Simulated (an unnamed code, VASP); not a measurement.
# Cross-check of BaCo2As2 between VASP and the unnamed code, part 2 of 2

One calculation is typed for both programs; each brings its own data sets and cutoff. How far apart do they land?  The cell comes out of the VASP series on this material, whose earlier steps may have relaxed, scaled or displaced it; both programs get it as it stands.

VASP 6.6.1 and the unnamed code.

So far: The structure; VASP: relaxation of cell and atoms, PBE.

**3. The unnamed code: relaxation of cell and atoms, PBE**

Level of this step: the unnamed code beside VASP: Kohn-Sham DFT, plane waves, PBE (unnamed code).

The unnamed code runs on its default PAW (the set named soft_2) files.

The same cell, functional, mesh and smearing now go to the unnamed code, which takes its cutoff from its data sets.

Contents of input.yaml:

```yaml
crystal:
  lattice:
    - [-1.9960006494, 1.9960006494, 6.2814690645]
    - [1.9960006494, -1.9960006494, 6.2814690645]
    - [1.9960006494, 1.9960006494, -6.2814690645]
  atoms:
    - { symbol: Ba, position: [0.0, 0.0, 0.0] }
    - { symbol: As, position: [0.3458698977, 0.3458698977, 0.0] }
    - { symbol: As, position: [0.6541301023, 0.6541301023, 0.0] }
    - { symbol: Co, position: [0.25, 0.75, 0.5], spin: 2.0 }
    - { symbol: Co, position: [0.75, 0.25, 0.5], spin: 2.0 }
hamiltonian:
  xc: pbe
  pseudopotentials: { kind: paw }
magnetization:
  spin_polarized: true
kpoints:
  mp_grid: { grid: [10, 10, 10] }
scf:
  occupations: { method: methfessel_paxton, width: 0.15 }
relax:
  f_tol: 0.01
  max_steps: 60
  cell: { stress_tol: 0.05 }
output:
  forces: true
  stress: true
```

The run is started by

```bash
$ dft run input.yaml --threads 4 --pin off --max-ram 9216MiB --backend cpu --events-out ev --progress --plain --runs-dir out
```

Numbers of over 12 decimals in the logs are rounded to 6 here.

Log:

```text
basis.fft_grid_basis auto: the FFT boxes are laid along the combinations [[1, 0, 1], [0, 1, 1], [0, 0, 1]] of the cell's own vectors, 3.992, 3.992 and 6.887 Å long. The dense box has 27×27×48 points. Along the cell's own vectors, as sized, it would have 48×48×48, 3.16 times as many. Of the 16 symmetry operations that the crystal satisfies within crystal.symmetry.tolerance (time reversal apart; of a slab, those that k [...]
Engine: dft, aarch64-unknown-linux-gnu
Pseudopotentials: kind: paw
Pseudopotential: Ba, paw, valence charge 10, recommended cutoff 420 eV (normal), Ba.paw
Pseudopotential: As, paw, valence charge 15, recommended cutoff 420 eV (normal), As.paw
Pseudopotential: Co, paw, valence charge 17, recommended cutoff 420 eV (normal), Co.paw
Functional definition: PBE
  parameter kappa = 0.804
  parameter beta = 0.066725
  exchange = pbe_x(kappa = kappa, mu = beta*pi^2/3)
  correlation = pbe_c(beta = beta)
Crystal: 5 atoms, lattice volume = 100.102 Å³
Basis set: ecut = 420 eV, 1961 PW (Γ), FFT grids on a1+a3, a2+a3, a3, exchange–correlation on 54×54×96 points (8 copies of the dense FFT grid, shifted against one another)
Bands: 47, of which v1, the nominal top of the filled ones, is band 37 counted from 1 (36 counted from 0)
Symmetry: 16 space group operations
Space group: I4/mmm (ITA 139), of the structure as read, at distance tolerance 4.6e-5 Å
Magnetic group: BNS 139.531 (UNI 1191), of the structure as read, at distance tolerance 4.6e-5 Å
k-points: 102 of 1000
Non-local potential: Ba, projectors of the file, l = 0: 3, l = 1: 2, l = 2: 2, l = 3: 2
Non-local potential: As, projectors of the file, l = 0: 2, l = 1: 2, l = 2: 3, l = 3: 1
Non-local potential: Co, projectors of the file, l = 0: 3, l = 1: 2, l = 2: 3, l = 3: 1
PAW form: soft (Blöchl's): semilocal exchange-correlation on the pseudo side does not see the compensation charge
PAW one-centre angular grid: Ba, 194 points (default); XC on 64 Gauss nodes
PAW one-centre angular grid: As, 590 points (default); XC on 64 Gauss nodes
PAW one-centre angular grid: Co, 590 points (default); XC on 64 Gauss nodes
Initial density: superposition of atomic densities (chi_scale 0.1, normalization cell, long waves kept (reshape's long-wave potential 0.03 eV rms))
Starting moments: Σ|m| = 4 μB on 2 of 5 sites
Initial wavefunctions: pseudopotential atomic-orbital guess
Functional: x = pbe(κ = 0.804, μ = 0.219515), c = pbe(β = 0.066725)
SCF iter   1: F=—  HF=-25915.984225 eV  |F-HF|=—  |Δ(HF+E_count)|=         —  Δρ=2.93e-2 (↑2.93e-2 ↓2.64e-2)  dr2=7.53e0  dr2_m=2.75e-2  M=3.515 μB ∫|m|=3.801 μB  β_m=0.30  ethr=3.10e-3  ⟨swp⟩=9.2  Hψ=46383  notcnv=0  defer=9
Mixer restart at iter 1: flushing history
preconditioner: auto → Kerker (q_TF=auto, 2.594 Å⁻¹)  [metal: Δε(μ)=0.003 eV  Ē_g=8.290 eV  σ=0.150 eV  W_gap=0.01  n_scr=32 (ndim 8)  ℏωp=22.3 eV  f_vac=0.000  D(μ)=6.50/eV (n_scr^D=62)]
spin=Collinear: Kerker preconditioning applied to the charge; magnetization (m = ρ↑ − ρ↓) channel mixes plain (no charge-response kernel on spin).
SCF iter   2: F=—  HF=-25915.112811 eV  |F-HF|=—  |Δ(HF+E_count)|=   8.71e-1  Δρ=2.04e-2 (↑1.73e-2 ↓2.04e-2)  dr2=2.80e0  dr2_m=8.75e-2  M=3.297 μB ∫|m|=3.582 μB  β_m=0.42  ethr=3.10e-3  ⟨swp⟩=2.8  Hψ=13061  notcnv=0  defer=598
SCF iter   3: F=—  HF=-25916.051607 eV  |F-HF|=—  |Δ(HF+E_count)|=   9.39e-1  Δρ=2.32e-2 (↑1.72e-2 ↓2.32e-2)  dr2=6.94e-1  dr2_m=2.99e-1  M=2.856 μB ∫|m|=3.172 μB  β_m=0.22  ethr=3.10e-3  ⟨swp⟩=2.9  Hψ=14006  notcnv=0  defer=599
SCF iter   4: F=—  HF=-25916.302653 eV  |F-HF|=—  |Δ(HF+E_count)|=   2.51e-1  Δρ=2.76e-2 (↑1.43e-2 ↓2.76e-2)  dr2=5.75e-1  dr2_m=3.48e-1  M=2.604 μB ∫|m|=2.936 μB  β_m=0.84  ethr=9.38e-4  ⟨swp⟩=1.6  Hψ=12018  notcnv=0  defer=573
SCF iter   5: F=-25913.074749 eV  HF=-25918.011767 eV  |F-HF|=4.94e0  |Δ(HF+E_count)|=    1.71e0  Δρ=5.70e-2 (↑5.70e-2 ↓2.77e-2)  dr2=4.28e0  dr2_m=2.18e-1  M=2.354 μB ∫|m|=2.683 μB  β_m=0.27  ethr=7.77e-4  ⟨swp⟩=3.1  Hψ=22855  notcnv=0  defer=610
SCF iter   6: F=-25917.120503 eV  HF=-25917.053101 eV  |F-HF|=6.74e-2  |Δ(HF+E_count)|=   9.59e-1  Δρ=1.77e-2 (↑1.77e-2 ↓1.37e-2)  dr2=3.52e-2  dr2_m=2.17e-1  M=1.816 μB ∫|m|=2.140 μB  β_m=0.77  ethr=7.77e-4  ⟨swp⟩=2.8  Hψ=20844  notcnv=0  defer=594
SCF iter   7: F=-25917.123929 eV  HF=-25917.259931 eV  |F-HF|=1.36e-1  |Δ(HF+E_count)|=         —  Δρ=1.58e-2 (↑1.58e-2 ↓2.03e-3)  dr2=1.66e-1  dr2_m=6.46e-2  M=1.031 μB ∫|m|=1.199 μB  β_m=0.77  ethr=4.76e-5  ⟨swp⟩=2.5  Hψ=22007  notcnv=0  defer=594
Mixer restart at iter 7: flushing history
SCF iter   8: F=—  HF=-25917.276561 eV  |F-HF|=—  |Δ(HF+E_count)|=   1.66e-2  Δρ=1.28e-2 (↑8.12e-3 ↓1.28e-2)  dr2=2.25e-1  dr2_m=5.31e-3  M=1.042 μB ∫|m|=1.171 μB  β_m=0.63  ethr=4.76e-5  ⟨swp⟩=2.5  Hψ=20362  notcnv=0  defer=562
SCF iter   9: F=—  HF=-25917.246611 eV  |F-HF|=—  |Δ(HF+E_count)|=   2.99e-2  Δρ=6.07e-3 (↑6.07e-3 ↓7.10e-4)  dr2=2.36e-2  dr2_m=9.45e-3  M=1.013 μB ∫|m|=1.145 μB  β_m=0.68  ethr=4.76e-5  ⟨swp⟩=2.8  Hψ=20109  notcnv=0  defer=473
[...]
SCF iter  19: F=—  HF=-25917.222235 eV  |F-HF|=—  |Δ(HF+E_count)|=   2.62e-7  S|Δr|=    0.00e0  Δρ=2.30e-5 (↑2.30e-5 ↓2.27e-5)  dr2=1.81e-6  dr2_m=4.64e-9  M=1.030 μB ∫|m|=1.144 μB  β_m=0.78  ethr=1.13e-9  ⟨swp⟩=2.0  Hψ=13700  notcnv=0  defer=468
SCF iter  20: F=-25917.222235 eV  HF=-25917.222235 eV  |F-HF|=1.26e-8  |Δ(HF+E_count)|=   1.20e-7  S|Δr|=    0.00e0  Δρ=1.60e-6 (↑1.42e-6 ↓1.60e-6)  dr2=2.01e-8  dr2_m=6.25e-10  M=1.030 μB ∫|m|=1.144 μB  ethr=1.35e-10  ⟨swp⟩=4.2  Hψ=35920  notcnv=0
SCF 1 converged in 20 iterations: F = -25917.222235 eV  dr2 = 2.01e-8
  greatest PAW one-centre occupation: 1.001 electrons in one spin orbital (limit 2), on the Co atom at site 4 (counted from 0), in its partial waves of l = 1
relax step   1: F+E_penalty+E_count = -25917.22223516 eV  Δ(F+E_penalty+E_count) = +0.000e0 eV  max|allowed force component| = 3.308e-2 eV/Å  Δτ_max = 0.0000 Å  P = -0.549 GPa  Ω = 100.102 Å³  (20 SCF iters, dr2 threshold 1.00e-7 eV, accepted)
[...]
relax step   2: F+E_penalty+E_count = -25917.22420911 eV  Δ(F+E_penalty+E_count) = -1.974e-3 eV  max|allowed force component| = 3.020e-2 eV/Å  Δτ_max = 0.0132 Å  P = +0.023 GPa  Ω = 99.048 Å³  energy of the carried Pulay correction = +2.894e-4 eV  (8 SCF iters, dr2 threshold 5.00e-7 eV, accepted)
[...]
relax step   3: F+E_penalty+E_count = -25917.22448853 eV  Δ(F+E_penalty+E_count) = -2.794e-4 eV  max|allowed force component| = 1.063e-3 eV/Å  Δτ_max = 0.0035 Å  P = -0.009 GPa  Ω = 99.201 Å³  energy of the carried Pulay correction = +2.472e-4 eV  (8 SCF iters, dr2 threshold 9.23e-8 eV, accepted)
[...]
relax step   4: F+E_penalty+E_count = -25917.22460135 eV  Δ(F+E_penalty+E_count) = -1.128e-4 eV  max|allowed force component| = 8.512e-3 eV/Å  Δτ_max = 0.0012 Å  P = -0.046 GPa  Ω = 99.217 Å³  energy of the carried Pulay correction = +2.427e-4 eV  (8 SCF iters, dr2 threshold 1.89e-8 eV, accepted)
[...]
relax step   5: F+E_penalty+E_count = -25917.22438468 eV  Δ(F+E_penalty+E_count) = +2.167e-4 eV  max|allowed force component| = 8.502e-3 eV/Å  Δτ_max = 0.0000 Å  P = -0.048 GPa  Ω = 99.217 Å³  stress off target by 5.22e-2 GPa  SCF on the basis re-selected at this cell (its energy is not comparable with the rows above)  (8 SCF iters)
[...]
relax step   6: F+E_penalty+E_count = -25917.22440515 eV  Δ(F+E_penalty+E_count) = -2.047e-5 eV  max|allowed force component| = 6.055e-4 eV/Å  Δτ_max = 0.0004 Å  P = +0.002 GPa  Ω = 99.177 Å³  energy of the carried Pulay correction = +1.086e-5 eV  (7 SCF iters, dr2 threshold 6.80e-9 eV, accepted)
[...]
relax step   7: F+E_penalty+E_count = -25917.22439405 eV  Δ(F+E_penalty+E_count) = +1.110e-5 eV  max|allowed force component| = 6.042e-4 eV/Å  Δτ_max = 0.0000 Å  P = +0.002 GPa  Ω = 99.177 Å³  stress off target by 2.72e-3 GPa  SCF on the basis re-selected at this cell (its energy is not comparable with the rows above)  (7 SCF iters)
basis re-selected at this cell: Δ(F+E_penalty+E_count) = +1.110e-5 eV, ΔP = +0.000 GPa vs the last step (what re-selecting the basis moved, of the pressure what is left beyond the Pulay correction that the steps carried, after the strain that the cell walked since its last selection, with what the two solves' SCF thresholds leave and, on support functions, any second-order correction that the steps lacked; it is no m [...]
SCF converged after 7 iterations
Stability not checked: this state was not tested for a lower state beside it, because cold or Methfessel-Paxton smearing, or corrected tetrahedra, fill the levels in a way that the test cannot read (fill_not_monotonic; see scf.lower_state_search)
Magnetization: 0.9814 μB (37.4907 up, 36.5093 down)
Absolute magnetization: 1.0929 μB (∫|ρ↑−ρ↓|, with the PAW one-centre terms)
Spin contamination: 0.0279 ħ² per cell (⟨S²⟩ above its minimum at these occupations)
Per-site moments (μB) at R_I (Å): [(0.014578, 1.405086), (-0.00219185, 0.960566), (-0.00219185, 0.960566), (0.480348, 0.960566), (0.480348, 0.960566)]
Free energy (F): -25917.224394 eV
Harris-Foulkes:  -25917.224394 eV  (|F-HF|=3.64e-12)
Internal energy: -25917.222892 eV  (E = F + TS)
E sigma→0 (E₀):  -25917.224018 eV
Entropy (-TS):   -0.001502 eV (-0.300 meV/atom)
Fermi energy:    12.757269 eV
--- Per-component energies (eV) ---
  E_band       = -1088.148657
  E_kinetic    = 1287.546066
  E_local      = -13805.017712  (includes V_loc(G=0)·N_el)
  E_nonlocal   = -365.149345
  E_hartree    = 6532.073786
  E_xc         = -645.857160
  E_vxc        = -706.571155  (∫ρ·V_xc dr)
  E_paw        = -11934.570068  (= ΣΔE_a)
  E_vpaw       = -563.104592  (= ΣTr[D̂ρ^β])
  E_aug_tail   = 0.000216  (compensation charges beyond the density's cutoff)
  E_ewald      = -6986.248676
  E_smearing   = -0.001502  (= −TS)
  E_closure    = -0.000000  (closes the sum)
  Σ components = -25917.224394   (vs F -25917.224394, Δ=0.00e0)
--- Forces (eV/Å), atoms counted from 1 ---
  atom   1  Ba    -0.00000000     0.00000000    -0.00000000
  atom   2  As    -0.00000000     0.00000000     0.00060425
  atom   3  As     0.00000000     0.00000000    -0.00060425
  atom   4  Co     0.00000000    -0.00000000    -0.00000000
  atom   5  Co    -0.00000000    -0.00000000     0.00000000
  max |Σ_I F_I| component: 6.83e-18 eV/Å
--- Stress (GPa, compression-positive) ---
        0.002719       0.000000      -0.000000
        0.000000       0.002719       0.000000
       -0.000000       0.000000       0.001772
  P = ⅓ Tr σ = 0.0024 GPa (0.024 kbar)
--- Relaxed structure (5 steps of the walk, 5 accepted, 2 SCFs on fresh bases) ---
  F+E_penalty+E_count = -25917.22439405 eV   max|allowed force component| = 6.042e-4 eV/Å   (the final SCF, on the basis selected at the relaxed cell)
  cell:  # Å, volume = 99.1770 Å³
    - [-1.986016, 1.986016, 6.286162]
    - [1.986016, -1.986016, 6.286162]
    - [1.986016, 1.986016, -6.286162]
  atoms:
    - { symbol: Ba, position: [0, 0, 0] }
    - { symbol: As, position: [0.346710, 0.346710, 0] }
    - { symbol: As, position: [0.653290, 0.653290, 0] }
    - { symbol: Co, position: [0.25, 0.75, 0.500000] }
    - { symbol: Co, position: [0.75, 0.25, 0.500000] }
```

The job ended after 2.2 min (4 threads of Arm Neoverse V1, shared host; peak memory 0.95 GiB; 8.6 min of CPU time).

**4. Comparison**

Known differences besides the PAW data sets themselves: both relaxations stop at a tolerance, which leaves soft axes loose, and VASP keeps its plane-wave basis; the data sets hold 74 valence electrons in the unnamed code (default PAW (the set named soft_2) files) and 38 in VASP; the cutoff is 420 eV in the unnamed code and 450 eV in VASP; the unnamed code adds a Pulay correction to the stress that steers its cell, VASP none; site moments are counted in spheres of each program's own size. Total energies have different zeros and are not compared.

Both answers:

```csv
quantity,unnamed code,VASP,difference
volume (Å³),99.18,100.15,-0.98 %
"edge a after relaxation, in the typed setting (Å)",6.885,6.888,-0.05 %
total moment (μB),0.98,1.03,-0.05
moment on Co4 (μB),0.48,0.50,-0.02
moment on Co5 (μB),0.48,0.50,-0.02
```

The walks stopped with 0.00 GPa left in the unnamed code and -0.03 GPa in VASP; each walk ends within a tolerance, so the volume difference is uncertain by about these residues over the bulk modulus, most in soft cells.

**5. Summary of results**

| Property | Result |
| --- | --- |
| difference in volume (relaxation of cell and atoms, PBE) | -0.98 % |

In words: The difference in volume is -0.98 % (relaxation of cell and atoms, PBE), within the 1.2 % picked in this series as the mark of a large difference, as far as the stopping tolerances let one tell. How closely two codes agree says nothing of how well the functional describes the real material.

[Lines on the potential files, build, host, timing and source positions are cut from VASP's logs without a mark.]

[Logs are printed without paths, hosts, clocks, repeated set-up lines and the standing remarks that a program may print on its own settings, such as how far it seeks lower states.]

[Hosts, paths, dates, database ids (printed as entryN), source tags and the programs' standing remarks are cut or masked in the printed files.]
